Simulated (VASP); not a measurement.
# TeAs (I4/mmm) in VASP: notebook

Runs on TeAs. Level: r2SCAN. Tasks: single point.

Everything below comes from runs of VASP 6.6.1. Logs are shortened: lines on timing, memory, paths and dates and some standing lists are left out, and cuts for length are marked.

## 1. The cell of the first run

Symmetry: I4/mmm, No. 139, tetragonal system. Conventional cell: a = 4.669 Å, b = 4.669 Å, c = 5.935 Å, α = 90.00°, β = 90.00°, γ = 90.00°. Te (site symmetry 4/mmm) has 6 As at 2.97 to 3.30 Å within 3.9 Å. As (site symmetry 4/mmm) has 6 Te at 2.97 to 3.30 Å within 3.9 Å.

## 2. Single point, r2SCAN (strain +0.1125 x Voigt [1, 1, 0, 0, 0, 0])

POSCAR

```
TeAs
1.0
    0.0000000000      3.3015295375      2.9676670000
    3.3015295375      0.0000000000      2.9676670000
    3.3015295375      3.3015295375      0.0000000000
Te As
1 1
Direct
    0.5000000000      0.5000000000      0.5000000000
    0.0000000000      0.0000000000      0.0000000000
```

INCAR.step1

```
SYSTEM = TeAs
PREC = Accurate ; ENCUT = 520
ISMEAR = 0 ; SIGMA = 0.15
LREAL = .False. ; LASPH = .True.
NELM = 80 ; NBANDS = 12
GGA = PE ; ALGO = Normal
EDIFF = 1E-4 ; LWAVE = .True.
LCHARG = .False.
```

INCAR.step2

```
SYSTEM = TeAs
PREC = Accurate ; ENCUT = 520
EDIFF = 1E-7 ; ISMEAR = 0
SIGMA = 0.15 ; LREAL = .False.
LASPH = .True. ; NELM = 80
ALGO = Normal ; ISIF = 2
LWAVE = .False. ; LCHARG = .False.
METAGGA = R2SCAN ; LMIXTAU = .True.
NBANDS = 12 ; ISTART = 1
```

KPOINTS

```
Automatic mesh
0
Gamma
  14 14 14
  0 0 0
```

Potentials or basis: VASP PAW PBE potentials, release 64 (Te, As).

The run is started by

```
> cat potpaw_PBE.64/Te/POTCAR potpaw_PBE.64/As/POTCAR > POTCAR
> cp INCAR.step1 INCAR
> mpirun -np 1 vasp_std > vasp.out
> cp INCAR.step2 INCAR
> mpirun -np 1 vasp_std > vasp.out
```

OUTCAR:

```text
SYSTEM = TeAs
   PREC = Accurate
   ENCUT = 520
   EDIFF = 1E-7
   ISMEAR = 0
   LREAL = .False.
   LASPH = .True.
   NELM = 80
   ISIF = 2
   METAGGA = R2SCAN
   ISTART = 1

 ion  position               nearest neighbor table
   1  0.500  0.500  0.500-   2 2.97   2 2.97   2 3.30   2 3.30   2 3.30   2 3.30
   2  0.000  0.000  0.000-   1 2.97   1 2.97   1 3.30   1 3.30   1 3.30   1 3.30

  LATTYP: Found a body centered tetragonal cell.
 ALAT       =     4.6690678485
 C/A-ratio  =     1.2712032021

  Lattice vectors:

 A1 = (   0.0000000000,  -3.3015295375,  -2.9676670000)
 A2 = (   0.0000000000,   3.3015295375,  -2.9676670000)
 A3 = (   3.3015295375,   0.0000000000,   2.9676670000)

Analysis of symmetry for initial positions (statically):
=====================================================================
 Subroutine PRICEL returns:
 Original cell was already a primitive cell.

 Routine SETGRP: Setting up the symmetry group for a
 body centered tetragonal supercell.

 Subroutine GETGRP returns: Found 16 space group operations
 (whereof 16 operations were pure point group operations)
 out of a pool of 16 trial point group operations.

The static configuration has the point symmetry D_4h.

Analysis of symmetry for dynamics (positions and initial velocities):
=====================================================================
 Subroutine PRICEL returns:
 Original cell was already a primitive cell.

 Routine SETGRP: Setting up the symmetry group for a
 body centered tetragonal supercell.

 Subroutine GETGRP returns: Found 16 space group operations
 (whereof 16 operations were pure point group operations)
 out of a pool of 16 trial point group operations.

The dynamic configuration has the point symmetry D_4h.

 Subroutine INISYM returns: Found 16 space group operations
 (whereof 16 operations are pure point group operations),
 and found     1 'primitive' translations

----------------------------------------------------------------------------------------

                                     Primitive cell

  volume of cell :      64.6957

  direct lattice vectors                    reciprocal lattice vectors
     0.000000000  3.301529537  2.967667000    -0.151444957  0.151444957  0.168482515
     3.301529537  0.000000000  2.967667000     0.151444957 -0.151444957  0.168482515
     3.301529537  3.301529537  0.000000000     0.151444957  0.151444957 -0.168482515

  length of vectors
     4.439272993  4.439272993  4.669067849     0.272502308  0.272502308  0.272502308

  position of ions in fractional coordinates (direct lattice)
     0.500000000  0.500000000  0.500000000
     0.000000000  0.000000000  0.000000000

  ion indices of the primitive-cell ions
   primitive index   ion index
                 1           1
                 2           2

----------------------------------------------------------------------------------------

 KPOINTS: Automatic mesh

Automatic generation of k-mesh.
 Grid dimensions read from file:
 generate k-points for:   14   14   14

 Generating k-lattice:

  Cartesian coordinates                     Fractional coordinates (reciprocal lattice)
    -0.010817497  0.010817497  0.012034465     0.071428571  0.000000000  0.000000000
     0.010817497 -0.010817497  0.012034465     0.000000000  0.071428571  0.000000000
     0.010817497  0.010817497 -0.012034465    -0.000000000 -0.000000000  0.071428571

  Length of vectors
     0.019464451  0.019464451  0.019464451

  Shift w.r.t. Gamma in fractional coordinates (k-lattice)
     0.000000000  0.000000000  0.000000000

 Subroutine IBZKPT returns following result:
 ===========================================

 Found    244 irreducible k-points:

 Following reciprocal coordinates:
            Coordinates               Weight
  0.000000  0.000000  0.000000      1.000000
  0.071429 -0.000000  0.000000      8.000000
  0.142857  0.000000  0.000000      8.000000
  0.214286  0.000000  0.000000      8.000000
  0.285714 -0.000000  0.000000      8.000000
  0.357143  0.000000  0.000000      8.000000
[... 16 lines left out ...]
  0.214286  0.142857  0.000000      8.000000
  0.285714  0.142857  0.000000      8.000000
 [... further k-points ...]
   k-points           NKPTS =    244   k-points in BZ     NKDIM =    244   number of bands    NBANDS=     12
   number of dos      NEDOS =    301   number of ions     NIONS =      2
   total plane-waves  NPLWV =  46656
   dimension x,y,z NGX =    36 NGY =   36 NGZ =   36
   dimension x,y,z NGXF=    72 NGYF=   72 NGZF=   72
   ions per type =               1   1
   NGX,Y,Z   is equivalent  to a cutoff of  13.48, 13.48, 12.82 a.u.
   NGXF,Y,Z  is equivalent  to a cutoff of  26.96, 26.96, 25.64 a.u.
 SYSTEM =  TeAs
   PREC   = accura    normal or accurate (medium, high low for compatibility)
   ISTART =      1    job   : 0-new  1-cont  2-samecut
   ICHARG =      0    charge: 1-file 2-atom 10-const
   ISPIN  =      1    spin polarized calculation?
   LNONCOLLINEAR =      F non collinear calculations
   LSORBIT =      F    spin-orbit coupling
   LASPH  =      T    aspherical Exc in radial PAW
   ENCUT  =  520.0 eV  38.22 Ry    6.18 a.u.   8.25  8.25  8.68*2*pi/ulx,y,z
   NELM   =     80;   NELMIN=  2; NELMDL=  0     # of ELM steps
   EDIFF  = 0.1E-06   stopping-criterion for ELM
   LREAL  =      F    real-space projection
   EDIFFG = 0.1E-05   stopping-criterion for IOM
   NSW    =      0    number of steps for IOM
   IBRION =     -1    ionic relax: 0-MD 1-quasi-New 2-CG
   NFREE  =      0    steps in history (QN), initial steepest desc. (CG)
   ISIF   =      2    stress and relaxation
   ISYM   =      2    0-nonsym 1-usesym 2-fastsym
   POTIM  = 0.5000    time-step for ionic-motion
   TEBEG  =    0.0;   TEEND  =   0.0 temperature during run
   PSTRESS=    0.0 pullay stress
   NELECT =      11.0000    total number of electrons
   NUPDOWN=      -1.0000    fix difference up-down
   EMIN   =  10.00;   EMAX   =-10.00  energy-range for DOS
   EFERMI =   0.00;   METHOD = LEGACY
   ISMEAR =     0;   SIGMA  =   0.15  broadening in eV -4-tet -1-fermi 0-gaus
   EFERMI_NEDOS =   21; number of points for ismear=-14 and -15
   IALGO  =     38    algorithm
   IMIX   =      4    mixing-type and parameters
     AMIX     =   0.40;   BMIX     =  1.00
     AMIX_MAG =   1.60;   BMIX_MAG =  1.00
  volume/ion in A,a.u.               =      32.35       218.29
  Fermi-wavevector in a.u.,A,eV,Ry     =   0.906944  1.713876 11.191441  0.822548
  Thomas-Fermi vector in A             =   2.030693
   LORBIT       =      0    0 simple, 1 ext, 2 COOP (PROOUT), +10 PAW based schemes
   METAGGA = R2SCAN    functional components
   LHFCALC =     F    Hartree Fock is set to
   AEXX    =    0.0000 exact exchange contribution
   IVDW    =     0    specifies the selected vdW correction
   LEPSILON=     F    determine dielectric tensor
   LRPA    =     F    only Hartree local field effects (RPA)
 non-spin polarized calculation
 Gauss-broadening in eV      SIGMA  =   0.15
  energy-cutoff  :      520.00
  volume of cell :       64.70
 maximum number of plane-waves:      1764
 NGX is ok and might be reduce to    36
   NGX = 17   NGY = 17   NGZ = 17

 number of electron      11.0000000 magnetization

 Free energy of the ion-electron system (eV)
  ---------------------------------------------------
  ext. energy  EPLUGINS =         0.00000000
  ---------------------------------------------------
  free energy    TOTEN  =       -39.29186413 eV

  energy without entropy =      -39.27829164  energy(sigma->0) =      -39.28507789

 E-fermi :   3.7905     XC(G=0):  -9.2946

 val. band max:        3.7843668190   @ k =  -0.2857   0.2857   0.2143
 cond. band min:       3.7990831650   @ k =   0.5000  -0.0000   0.1429
 fundamental gap:      0.0147163461
 Fermi energy:         3.7904984643

 k-point     1 :       0.0000    0.0000    0.0000
  band No.  band energies     occupation
      1      -9.5081      2.00000
      2      -4.1405      2.00000
      3       0.5899      2.00000
      4       2.1493      2.00000
      5       2.1493      2.00000
      6       4.9664      0.00000
      7       4.9664      0.00000
      8       7.5504      0.00000
      9       9.4827      0.00000
     10       9.4827      0.00000
     11      10.2698      0.00000
     12      10.3606      0.00000

 k-point     2 :       0.0714   -0.0000    0.0000
  band No.  band energies     occupation
      1      -9.4628      2.00000
      2      -4.2592      2.00000
      3       0.6686      2.00000
      4       2.1444      2.00000
      5       2.1528      2.00000
      6       4.8371      0.00000
      7       4.8459      0.00000
      8       7.3157      0.00000
      9       9.5215      0.00000
     10       9.5978      0.00000
     11      10.3546      0.00000
     12      10.5043      0.00000

 k-point     3 :       0.1429    0.0000    0.0000
  band No.  band energies     occupation
      1      -9.3276      2.00000
      2      -4.5874      2.00000
      3       0.8842      2.00000
      4       2.1349      2.00000
      5       2.1631      2.00000
      6       4.5103      0.00000
      7       4.5346      0.00000
      8       6.7383      0.00000
      9       9.6349      0.00000
     10       9.9369      0.00000
     11      10.4589      0.00000
     12      11.1308      0.00000
[... 286 lines left out ...]
 k-point    23 :       0.2143    0.1429    0.0000
  band No.  band energies     occupation
      1      -8.9947      2.00000
      2      -5.3023      2.00000
      3       1.4305      2.00000
      4       1.4313      2.00000
      5       2.7546      2.00000
      6       4.0109      0.03775
      7       5.2489      0.00000
      8       5.2529      0.00000
      9       8.9473      0.00000
     10      11.0109      0.00000
     11      11.3010      0.00000
     12      11.3264      0.00000

 k-point    24 :       0.2857    0.1429    0.0000
  band No.  band energies     occupation
      1      -8.7125      2.00000
      2      -5.7341      2.00000
      3       1.3028      2.00000
      4       1.3039      2.00000
      5       2.9747      2.00000
      6       3.6123      1.90700
      7       5.0611      0.00000
      8       5.0666      0.00000
      9       8.9330      0.00000
     10      11.7131      0.00000
     11      12.0220      0.00000
     12      12.0848      0.00000

 [... further k-points ...]

------------------------ aborting loop because EDIFF is reached ----------------------------------------

  FORCE on cell =-STRESS in cart. coord.  units (eV):
  Direction    XX          YY          ZZ          XY          YZ          ZX
  --------------------------------------------------------------------------------------
  -------------------------------------------------------------------------------------
  Total       -4.0906857     -4.0906857     -2.0388853      0.0000000      0.0000000      0.0000000
  in kB     -101.3050645   -101.3050645    -50.4926130      0.0000000      0.0000000      0.0000000
  external PRESSURE =     -84.3675807 kB  Pullay stress =       0.0000000 kB

 VOLUME and BASIS-vectors are now :
 -----------------------------------------------------------------------------
  energy-cutoff  :      520.00
  volume of cell :       64.70
      direct lattice vectors                 reciprocal lattice vectors
     0.000000000  3.301529537  2.967667000    -0.151444957  0.151444957  0.168482515
     3.301529537  0.000000000  2.967667000     0.151444957 -0.151444957  0.168482515
     3.301529537  3.301529537  0.000000000     0.151444957  0.151444957 -0.168482515

 POSITION                                       TOTAL-FORCE (eV/Angst)
 -----------------------------------------------------------------------------------
      3.30153      3.30153      2.96767        -0.000000      0.000000      0.000000
      0.00000      0.00000      0.00000         0.000000      0.000000      0.000000
 -----------------------------------------------------------------------------------
    total drift:                                0.000000      0.000000      0.000000

  FREE ENERGIE OF THE ION-ELECTRON SYSTEM (eV)
  ---------------------------------------------------
  free  energy   TOTEN  =       -39.2918641298 eV

  energy  without entropy=      -39.2782916445  energy(sigma->0) =      -39.28507789
```

It took 4.8 min on 1 thread of Intel Xeon 6975P-C (Granite Rapids), shared host; peak memory 0.37 GiB.

What came out:

```yaml
Free_energy: -39.2919 eV
Pressure: -8.4 GPa
Band_gap_on_the_k_mesh: zero (an odd number of electrons rules out a gap without spin polarisation)
```

Levels at points of the mesh, in eV from the Fermi level:
| k point | band 2 | band 3 | band 4 | band 5 | band 6 | band 7 | band 8 | band 9 |
| --- | --- | --- | --- | --- | --- | --- | --- | --- |
| (0.00, 0.00, 0.00) | -7.93 | -3.20 | -1.64 | -1.64 | 1.18 | 1.18 | 3.76 | 5.69 |
| (0.50, 0.00, 0.00) | -10.96 | -1.52 | -1.43 | -0.90 | -0.87 | -0.87 | -0.24 | 8.34 |
| (0.50, 0.50, 0.00) | -10.41 | -5.46 | -3.69 | -3.69 | 3.05 | 3.05 | 3.41 | 5.63 |
| (0.50, 0.00, 0.50) | -9.34 | -5.03 | -4.27 | -2.81 | 2.20 | 3.64 | 3.99 | 4.74 |

Caveat: the cell differs from its parent crystal (strain +0.1125 x Voigt [1, 1, 0, 0, 0, 0]); the cell stands under tension; the PAW data sets were made with another functional, which shifts forces and pressure a little; spin-orbit coupling is left out, which moves the levels of the heavy elements.

## 3. Single point, r2SCAN (strain +0.1500 x Voigt [1, 1, 0, 0, 0, 0])

POSCAR

```
TeAs
1.0
    0.0000000000      3.4128170500      2.9676670000
    3.4128170500      0.0000000000      2.9676670000
    3.4128170500      3.4128170500      0.0000000000
Te As
1 1
Direct
    0.5000000000      0.5000000000      0.5000000000
    0.0000000000      0.0000000000      0.0000000000
```

INCAR.step1

```
SYSTEM = TeAs
  PREC = Accurate
  ENCUT = 520
  ISMEAR = 0
  SIGMA = 0.15
  LREAL = .False.
  LASPH = .True.
  NELM = 100
  NBANDS = 12
  GGA = PE
  ALGO = Normal
  EDIFF = 1E-4
  LWAVE = .True.
  LCHARG = .False.
```

INCAR.step2

```
SYSTEM = TeAs
  PREC = Accurate
  ENCUT = 520
  EDIFF = 1E-7
  ISMEAR = 0
  SIGMA = 0.15
  LREAL = .False.
  LASPH = .True.
  NELM = 100
  ALGO = Normal
  ISIF = 2
  LWAVE = .False.
  LCHARG = .False.
  METAGGA = R2SCAN
  LMIXTAU = .True.
  NBANDS = 12
  ISTART = 1
```

KPOINTS is that of step 2.

Potentials or basis: VASP PAW PBE potentials, release 64 (Te, As).

The run is started by

```
> cat potpaw_PBE.64/Te/POTCAR potpaw_PBE.64/As/POTCAR > POTCAR
> cp INCAR.step1 INCAR
> mpirun -np 1 vasp_std > vasp.out
> cp INCAR.step2 INCAR
> mpirun -np 1 vasp_std > vasp.out
```

It took 5.1 min on 1 thread of Intel Xeon 6975P-C (Granite Rapids), shared host; peak memory 0.39 GiB.

Results (log left out):

| Property | Result |
| --- | --- |
| Free energy | -39.0035 eV |
| Pressure | -9.0 GPa |
| Band gap on the k mesh | zero (an odd number of electrons rules out a gap without spin polarisation) |

Stress tensor (GPa, compression positive):
```
-10.58   0.00   0.00
  0.00 -10.58   0.00
  0.00   0.00  -5.83
```

Levels at points of the mesh, in eV from the Fermi level:
```tsv
k point	band 1	band 2	band 3	band 4	band 5	band 6	band 7	band 8	band 9	band 10
(0.00, 0.00, 0.00)	-12.94	-8.10	-3.29	-1.33	-1.33	0.87	0.87	4.06	5.80	5.80
(0.50, 0.00, 0.00)	-11.24	-10.80	-1.46	-1.31	-0.83	-0.76	-0.71	-0.15	8.17	8.68
(0.50, 0.50, 0.00)	-10.86	-10.26	-5.16	-3.42	-3.42	2.76	2.76	3.64	5.55	9.50
(0.50, 0.00, 0.50)	-11.84	-9.22	-4.58	-4.17	-2.32	1.71	3.52	3.94	4.84	8.24
```

Caveat: the cell differs from its parent crystal (strain +0.1500 x Voigt [1, 1, 0, 0, 0, 0]); the cell stands under tension; the PAW data sets were made with another functional, which shifts forces and pressure a little; spin-orbit coupling is left out, which moves the levels of the heavy elements.
